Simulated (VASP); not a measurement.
Write the native input for VASP 6.6.1 that does the following.

```yaml
Task: single point
Functional: PBEsol
Potentials_or_basis: VASP PAW PBE potentials, release 64 (K_sv, Zn, Cl)
Cutoff: 520 eV
k_mesh: 2 × 1 × 1
Occupations: fermi-dirac, width 0.05 eV
Spin: no spin polarisation
Dipole_correction: no
Further_INCAR_settings: LREAL = Auto; ALGO = Normal; EDIFF = 1e-06; NBANDS = 118
```

The structure of K3Zn2Cl7 lies in POSCAR:

```
K3Zn2Cl7
1.0
    7.1336680000      0.0000000000      0.0000000000
   -0.1169390000     11.0474920000      0.0000000000
   -3.3600140000     -5.3617990000      9.1859350000
K Zn Cl
6 4 14
Direct
    0.6157096294      0.1174635739      0.2456037409
    0.3932928209      0.8771456596      0.7745645925
    0.0532490504      0.7960221425      0.2117476337
    0.9635861067      0.2166659398      0.8037069716
    0.8762671781      0.6175549187      0.7241287904
    0.1703446212      0.4475228962      0.3088526100
    0.4225965118      0.7110812918      1.0258618203
    0.6016547376      0.2874045390      0.0122905289
    0.3621295462      0.3070072937      0.6100304433
    0.6655412617      0.7278358563      0.4302773751
    0.3698187263      0.2448499514      0.7700359299
    0.6908005192      0.8196550019      0.2893118665
    0.2955958407      0.5103063563      0.6459222714
    0.6645238814      0.4933346170      0.3651778507
    0.6741668224      0.7267227130      0.9629721961
    0.3604379382      0.2667317455      0.0849559680
    0.7990026029      0.4627920344      1.0637458245
    0.2065288775      0.5639924196      0.0005225380
    0.2211450264      0.8608574190      0.9910694992
    0.7688418499      0.1139758703     -0.0107338012
    0.6780253530      0.3131478662      0.5964226832
    0.3581806773      0.7658736430      0.4518973844
    0.1453167678      0.1351269615      0.3887900361
    0.8985637358      0.8698665498      0.6574181071
```

These files were run (other wordings do the same):

INCAR

```
SYSTEM = K3Zn2Cl7
PREC = Accurate
ENCUT = 520
EDIFF = 1E-6
ISMEAR = -1
SIGMA = 0.05
LREAL = Auto
LASPH = .True.
NELM = 80
ALGO = Normal
ISIF = 2
LWAVE = .False.
LCHARG = .True.
GGA = PS
LELF = .True.
LVHAR = .True.
NBANDS = 118
```

KPOINTS

```
Automatic mesh
0
Gamma
  2 1 1
  0 0 0
```

Potentials or basis: VASP PAW PBE potentials, release 64 (K_sv, Zn, Cl).

Launch:

```sh
$ cat potpaw_PBE.64/K_sv/POTCAR potpaw_PBE.64/Zn/POTCAR potpaw_PBE.64/Cl/POTCAR > POTCAR
$ mpirun -np 1 vasp_std > vasp.out
```

It gave:

The pressure is 0.5 GPa and the largest force is 1.361 eV/Å. The band gap on the k mesh is 4.00 eV.

Caveat: the k points lie up to 0.68 Å⁻¹ apart; the PAW data sets were made with another functional, which shifts forces and pressure a little.

Wall time 3.9 min on 1 thread of Intel(R) Xeon(R) 6975P-C (Granite Rapids), with other jobs on the host, peak memory 0.79 GiB.
